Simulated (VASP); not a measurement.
# TiAu (P4mm) in VASP: single point with PBEsol

Aim: the single point of TiAu with PBEsol.

Everything below comes from runs of VASP 6.6.1. Logs are shortened: lines on timing, memory, paths and dates and some standing lists are left out, and cuts for length are marked.

## Step 1: The cell of the first run

It takes space group P4mm (No. 99, tetragonal). Conventional cell: a = 3.254 Å, b = 3.254 Å, c = 3.254 Å, α = 90.00°, β = 90.00°, γ = 90.00°. Within 3.7 Å of Ti (site symmetry 4mm) lie 8 Au at 2.78 to 2.85 Å and 6 Ti at 3.25 Å. Au (site symmetry 4mm) has 8 Ti at 2.78 to 2.85 Å and 6 Au at 3.25 Å within 3.7 Å.

## Step 2: Single point, PBEsol

INCAR

```
SYSTEM = TiAu
PREC = Accurate
ENCUT = 520
EDIFF = 1E-6
ISMEAR = 0
SIGMA = 0.15
LREAL = .False.
LASPH = .True.
NELM = 60
ALGO = Fast
ISIF = 2
LWAVE = .False.
LCHARG = .False.
GGA = PS
NBANDS = 18
```

KPOINTS

```
Automatic mesh
0
Gamma
  14 14 14
  0 0 0
```

POSCAR

```
TiAu
1.0
    3.2540000000      0.0000000000      0.0000000000
    0.0000000000      3.2540000000      0.0000000000
    0.0000000000      0.0000000000      3.2540000000
Ti Au
1 1
Direct
    0.5000000000      0.5000000000      0.5000000000
   -0.0192071297      0.0000000000      0.0000000000
```

Potentials or basis: VASP PAW PBE potentials, release 64 (Ti_sv, Au).

The run is started by

```console
$ cat potpaw_PBE.64/Ti_sv/POTCAR potpaw_PBE.64/Au/POTCAR > POTCAR
$ mpirun -np 1 vasp_std > vasp.out
```

OUTCAR:

```text
SYSTEM = TiAu
   PREC = Accurate
   ENCUT = 520
   EDIFF = 1E-6
   ISMEAR = 0
   LREAL = .False.
   LASPH = .True.
   NELM = 60
   ISIF = 2
   GGA = PS

 ion  position               nearest neighbor table
   1  0.500  0.500  0.500-   2 2.78   2 2.78   2 2.78   2 2.78   2 2.85   2 2.85   2 2.85   2 2.85

   2  0.981  0.000  0.000-   1 2.78   1 2.78   1 2.78   1 2.78   1 2.85   1 2.85   1 2.85   1 2.85

  LATTYP: Found a simple cubic cell.
 ALAT       =     3.2540000000

  Lattice vectors:

 A1 = (   3.2540000000,   0.0000000000,   0.0000000000)
 A2 = (   0.0000000000,   3.2540000000,   0.0000000000)
 A3 = (   0.0000000000,   0.0000000000,   3.2540000000)

Analysis of symmetry for initial positions (statically):
=====================================================================
 Subroutine PRICEL returns:
 Original cell was already a primitive cell.

 Routine SETGRP: Setting up the symmetry group for a
 simple cubic supercell.

 Subroutine GETGRP returns: Found  8 space group operations
 (whereof  8 operations were pure point group operations)
 out of a pool of 48 trial point group operations.

The static configuration has the point symmetry C_4v.

Analysis of symmetry for dynamics (positions and initial velocities):
=====================================================================
 Subroutine PRICEL returns:
 Original cell was already a primitive cell.

 Routine SETGRP: Setting up the symmetry group for a
 simple cubic supercell.

 Subroutine GETGRP returns: Found  8 space group operations
 (whereof  8 operations were pure point group operations)
 out of a pool of 48 trial point group operations.

The dynamic configuration has the point symmetry C_4v.

 Subroutine INISYM returns: Found  8 space group operations
 (whereof  8 operations are pure point group operations),
 and found     1 'primitive' translations

----------------------------------------------------------------------------------------

                                     Primitive cell

  volume of cell :      34.4550

  direct lattice vectors                    reciprocal lattice vectors
     3.254000000  0.000000000  0.000000000     0.307314075  0.000000000  0.000000000
     0.000000000  3.254000000  0.000000000     0.000000000  0.307314075  0.000000000
     0.000000000  0.000000000  3.254000000     0.000000000  0.000000000  0.307314075

  length of vectors
     3.254000000  3.254000000  3.254000000     0.307314075  0.307314075  0.307314075

  position of ions in fractional coordinates (direct lattice)
     0.500000000  0.500000000  0.500000000
     0.980792870  0.000000000  0.000000000

  ion indices of the primitive-cell ions
   primitive index   ion index
                 1           1
                 2           2

----------------------------------------------------------------------------------------

 KPOINTS: Automatic mesh

Automatic generation of k-mesh.
 Grid dimensions read from file:
 generate k-points for:   14   14   14

 Generating k-lattice:

  Cartesian coordinates                     Fractional coordinates (reciprocal lattice)
     0.021951005  0.000000000  0.000000000     0.071428571  0.000000000  0.000000000
     0.000000000  0.021951005  0.000000000     0.000000000  0.071428571  0.000000000
     0.000000000  0.000000000  0.021951005     0.000000000  0.000000000  0.071428571

  Length of vectors
     0.021951005  0.021951005  0.021951005

  Shift w.r.t. Gamma in fractional coordinates (k-lattice)
     0.000000000  0.000000000  0.000000000

 Subroutine IBZKPT returns following result:
 ===========================================

 Found    288 irreducible k-points:

 Following reciprocal coordinates:
            Coordinates               Weight
  0.000000  0.000000  0.000000      1.000000
  0.071429  0.000000  0.000000      2.000000
  0.000000  0.071429  0.000000      4.000000
  0.142857  0.000000  0.000000      2.000000
  0.000000  0.142857  0.000000      4.000000
  0.214286  0.000000  0.000000      2.000000
[... 16 lines left out ...]
  0.071429  0.000000  0.214286      8.000000
  0.285714  0.071429  0.000000      8.000000
 [... further k-points ...]
   k-points           NKPTS =    288   k-points in BZ     NKDIM =    288   number of bands    NBANDS=     18
   number of dos      NEDOS =    301   number of ions     NIONS =      2
   total plane-waves  NPLWV =  13824
   dimension x,y,z NGX =    24 NGY =   24 NGZ =   24
   dimension x,y,z NGXF=    48 NGYF=   48 NGZF=   48
   ions per type =               1   1
   NGX,Y,Z   is equivalent  to a cutoff of  12.26, 12.26, 12.26 a.u.
   NGXF,Y,Z  is equivalent  to a cutoff of  24.52, 24.52, 24.52 a.u.
 SYSTEM =  TiAu
   PREC   = accura    normal or accurate (medium, high low for compatibility)
   ISTART =      0    job   : 0-new  1-cont  2-samecut
   ICHARG =      2    charge: 1-file 2-atom 10-const
   ISPIN  =      1    spin polarized calculation?
   LNONCOLLINEAR =      F non collinear calculations
   LSORBIT =      F    spin-orbit coupling
   LASPH  =      T    aspherical Exc in radial PAW
   ENCUT  =  520.0 eV  38.22 Ry    6.18 a.u.   6.05  6.05  6.05*2*pi/ulx,y,z
   NELM   =     60;   NELMIN=  2; NELMDL= -5     # of ELM steps
   EDIFF  = 0.1E-05   stopping-criterion for ELM
   LREAL  =      F    real-space projection
   EDIFFG = 0.1E-04   stopping-criterion for IOM
   NSW    =      0    number of steps for IOM
   IBRION =     -1    ionic relax: 0-MD 1-quasi-New 2-CG
   NFREE  =      0    steps in history (QN), initial steepest desc. (CG)
   ISIF   =      2    stress and relaxation
   ISYM   =      2    0-nonsym 1-usesym 2-fastsym
   POTIM  = 0.5000    time-step for ionic-motion
   TEBEG  =    0.0;   TEEND  =   0.0 temperature during run
   PSTRESS=    0.0 pullay stress
   NELECT =      23.0000    total number of electrons
   NUPDOWN=      -1.0000    fix difference up-down
   EMIN   =  10.00;   EMAX   =-10.00  energy-range for DOS
   EFERMI =   0.00;   METHOD = LEGACY
   ISMEAR =     0;   SIGMA  =   0.15  broadening in eV -4-tet -1-fermi 0-gaus
   EFERMI_NEDOS =   21; number of points for ismear=-14 and -15
   IALGO  =     68    algorithm
   IMIX   =      4    mixing-type and parameters
     AMIX     =   0.40;   BMIX     =  1.00
     AMIX_MAG =   1.60;   BMIX_MAG =  1.00
  volume/ion in A,a.u.               =      17.23       116.26
  Fermi-wavevector in a.u.,A,eV,Ry     =   1.430759  2.703743 27.852106  2.047072
  Thomas-Fermi vector in A             =   2.550570
   LORBIT       =      0    0 simple, 1 ext, 2 COOP (PROOUT), +10 PAW based schemes
   GGA     = PS    functional components
   LHFCALC =     F    Hartree Fock is set to
   AEXX    =    0.0000 exact exchange contribution
   IVDW    =     0    specifies the selected vdW correction
   LEPSILON=     F    determine dielectric tensor
   LRPA    =     F    only Hartree local field effects (RPA)
 non-spin polarized calculation
 RMM-DIIS sequential band-by-band and
 Gauss-broadening in eV      SIGMA  =   0.15
  energy-cutoff  :      520.00
  volume of cell :       34.46
 maximum number of plane-waves:       952
   NGX = 13   NGY = 13   NGZ = 13

 number of electron      23.0000003 magnetization

 Free energy of the ion-electron system (eV)
  ---------------------------------------------------
  ext. energy  EPLUGINS =         0.00000000
  ---------------------------------------------------
  free energy    TOTEN  =       -12.93505260 eV

  energy without entropy =      -12.89362209  energy(sigma->0) =      -12.91433735

 E-fermi :   9.1653     XC(G=0): -12.2607

 val. band max:        9.1645635858   @ k =   0.1429   0.2857   0.1429
 cond. band min:       9.1672560107   @ k =   0.1429   0.0714   0.2143
 fundamental gap:      0.0026924248
 Fermi energy:         9.1652676299

 k-point     1 :       0.0000    0.0000    0.0000
  band No.  band energies     occupation
      1     -48.0931      2.00000
      2     -24.3697      2.00000
      3     -24.3697      2.00000
      4     -24.3653      2.00000
      5       0.4838      2.00000
      6       2.9471      2.00000
[... 10 lines left out ...]
     17      15.8552      0.00000
     18      15.8874      0.00000

 k-point     2 :       0.0714    0.0000    0.0000
  band No.  band energies     occupation
      1     -48.0926      2.00000
      2     -24.3718      2.00000
      3     -24.3694      2.00000
      4     -24.3694      2.00000
      5       0.5732      2.00000
      6       2.9731      2.00000
[... 10 lines left out ...]
     17      16.1033      0.00000
     18      16.1033      0.00000

 k-point     3 :       0.0000    0.0714    0.0000
  band No.  band energies     occupation
      1     -48.0926      2.00000
      2     -24.3763      2.00000
      3     -24.3694      2.00000
      4     -24.3649      2.00000
      5       0.5732      2.00000
      6       2.9798      2.00000
[... 10 lines left out ...]
     17      16.1040      0.00000
     18      16.1314      0.00000

 k-point     4 :       0.1429    0.0000    0.0000
  band No.  band energies     occupation
      1     -48.0910      2.00000
      2     -24.3901      2.00000
      3     -24.3683      2.00000
      4     -24.3683      2.00000
      5       0.8340      2.00000
      6       3.0477      2.00000
[... 10 lines left out ...]
     17      16.7716      0.00000
     18      16.7716      0.00000

 k-point     5 :       0.0000    0.1429    0.0000
  band No.  band energies     occupation
      1     -48.0910      2.00000
      2     -24.3947      2.00000
      3     -24.3683      2.00000
      4     -24.3638      2.00000
      5       0.8343      2.00000
      6       3.0544      2.00000
[... 10 lines left out ...]
     17      16.7738      0.00000
     18      16.7902      0.00000

 k-point     6 :       0.2143    0.0000    0.0000
  band No.  band energies     occupation
      1     -48.0888      2.00000
      2     -24.4165      2.00000
      3     -24.3668      2.00000
      4     -24.3668      2.00000
      5       1.2411      2.00000
      6       3.1609      2.00000
[... 10 lines left out ...]
     17      17.7239      0.00000
     18      17.7240      0.00000

 k-point     7 :       0.0000    0.2143    0.0000
  band No.  band energies     occupation
      1     -48.0888      2.00000
      2     -24.4210      2.00000
      3     -24.3668      2.00000
      4     -24.3623      2.00000
      5       1.2417      2.00000
      6       3.1666      2.00000
[... 10 lines left out ...]
     17      17.7277      0.00000
     18      17.7311      0.00000

 k-point     8 :       0.2857    0.0000    0.0000
  band No.  band energies     occupation
      1     -48.0863      2.00000
      2     -24.4456      2.00000
      3     -24.3651      2.00000
      4     -24.3651      2.00000
      5       1.7401      2.00000
      6       3.2951      2.00000
[... 10 lines left out ...]
     17      18.8559      0.00000
     18      18.8560      0.00000
[... 229 lines left out ...]
     17      16.2571      0.00000
     18      16.9659      0.00000

 k-point    20 :       0.0714    0.0000    0.1429
  band No.  band energies     occupation
      1     -48.0905      2.00000
      2     -24.3942      2.00000
      3     -24.3702      2.00000
      4     -24.3679      2.00000
      5       0.9199      2.00000
      6       3.0934      2.00000
[... 10 lines left out ...]
     17      16.2710      0.00000
     18      16.9503      0.00000

 k-point    21 :       0.2143    0.0714    0.0000
  band No.  band energies     occupation
      1     -48.0883      2.00000
      2     -24.4159      2.00000
      3     -24.3730      2.00000
      4     -24.3663      2.00000
      5       1.3212      2.00000
      6       3.1987      2.00000
[... 10 lines left out ...]
     17      17.1409      0.00000
     18      17.8528      0.00000

 k-point    22 :       0.0000    0.2143    0.0714
  band No.  band energies     occupation
      1     -48.0883      2.00000
      2     -24.4204      2.00000
      3     -24.3731      2.00000
      4     -24.3618      2.00000
      5       1.3218      2.00000
      6       3.2049      2.00000
[... 10 lines left out ...]
     17      17.1442      0.00000
     18      17.8602      0.00000

 k-point    23 :       0.0714    0.0000    0.2143
  band No.  band energies     occupation
      1     -48.0883      2.00000
      2     -24.4204      2.00000
      3     -24.3685      2.00000
      4     -24.3664      2.00000
      5       1.3217      2.00000
      6       3.2038      2.00000
[... 10 lines left out ...]
     17      17.1463      0.00000
     18      17.8559      0.00000

 k-point    24 :       0.2857    0.0714    0.0000
  band No.  band energies     occupation
      1     -48.0858      2.00000
      2     -24.4448      2.00000
      3     -24.3712      2.00000
      4     -24.3646      2.00000
      5       1.8111      2.00000
      6       3.3293      2.00000
[... 10 lines left out ...]
     17      18.1532      0.00000
     18      18.9456      0.00000

 [... further k-points ...]

------------------------ aborting loop because EDIFF is reached ----------------------------------------

  FORCE on cell =-STRESS in cart. coord.  units (eV):
  Direction    XX          YY          ZZ          XY          YZ          ZX
  --------------------------------------------------------------------------------------
  -------------------------------------------------------------------------------------
  Total       -1.0607629     -1.0532652     -1.0532652      0.0000000      0.0000000     -0.0000000
  in kB      -49.3260431    -48.9773950    -48.9773950      0.0000000      0.0000000     -0.0000000
  external PRESSURE =     -49.0936110 kB  Pullay stress =       0.0000000 kB

 VOLUME and BASIS-vectors are now :
 -----------------------------------------------------------------------------
  energy-cutoff  :      520.00
  volume of cell :       34.46
      direct lattice vectors                 reciprocal lattice vectors
     3.254000000  0.000000000  0.000000000     0.307314075  0.000000000  0.000000000
     0.000000000  3.254000000  0.000000000     0.000000000  0.307314075  0.000000000
     0.000000000  0.000000000  3.254000000     0.000000000  0.000000000  0.307314075

 POSITION                                       TOTAL-FORCE (eV/Angst)
 -----------------------------------------------------------------------------------
      1.62700      1.62700      1.62700        -0.150143      0.000000     -0.000000
      3.19150      0.00000      0.00000         0.150143     -0.000000      0.000000
 -----------------------------------------------------------------------------------
    total drift:                               -0.000053      0.000000     -0.000000

  FREE ENERGIE OF THE ION-ELECTRON SYSTEM (eV)
  ---------------------------------------------------
  free  energy   TOTEN  =       -12.9350526018 eV

  energy  without entropy=      -12.8936220939  energy(sigma->0) =      -12.91433735
```

Wall time 5.7 min (1 thread of Intel Xeon 8259CL, shared host); peak memory 0.3 GiB.

Results:

```yaml
Free_energy: -12.9351 eV
Pressure: -4.9 GPa
Largest_force: 0.150 eV/Å
Band_gap_on_the_k_mesh: zero (an odd number of electrons rules out a gap without spin polarisation)
```

Forces in eV/Å, atoms in the order of the input:
```
Ti  -0.150  0.000  0.000
Au   0.150  0.000  0.000
```

Caveat: the cell differs from its parent crystal (all Au atoms moved +0.062 Å, as atom 2 towards its neighbour atom 2 (Au) at 3.254 Å); the cell stands under tension; the PAW data sets were made with another functional, which shifts forces and pressure a little; spin-orbit coupling is left out, which moves the levels of the heavy elements.
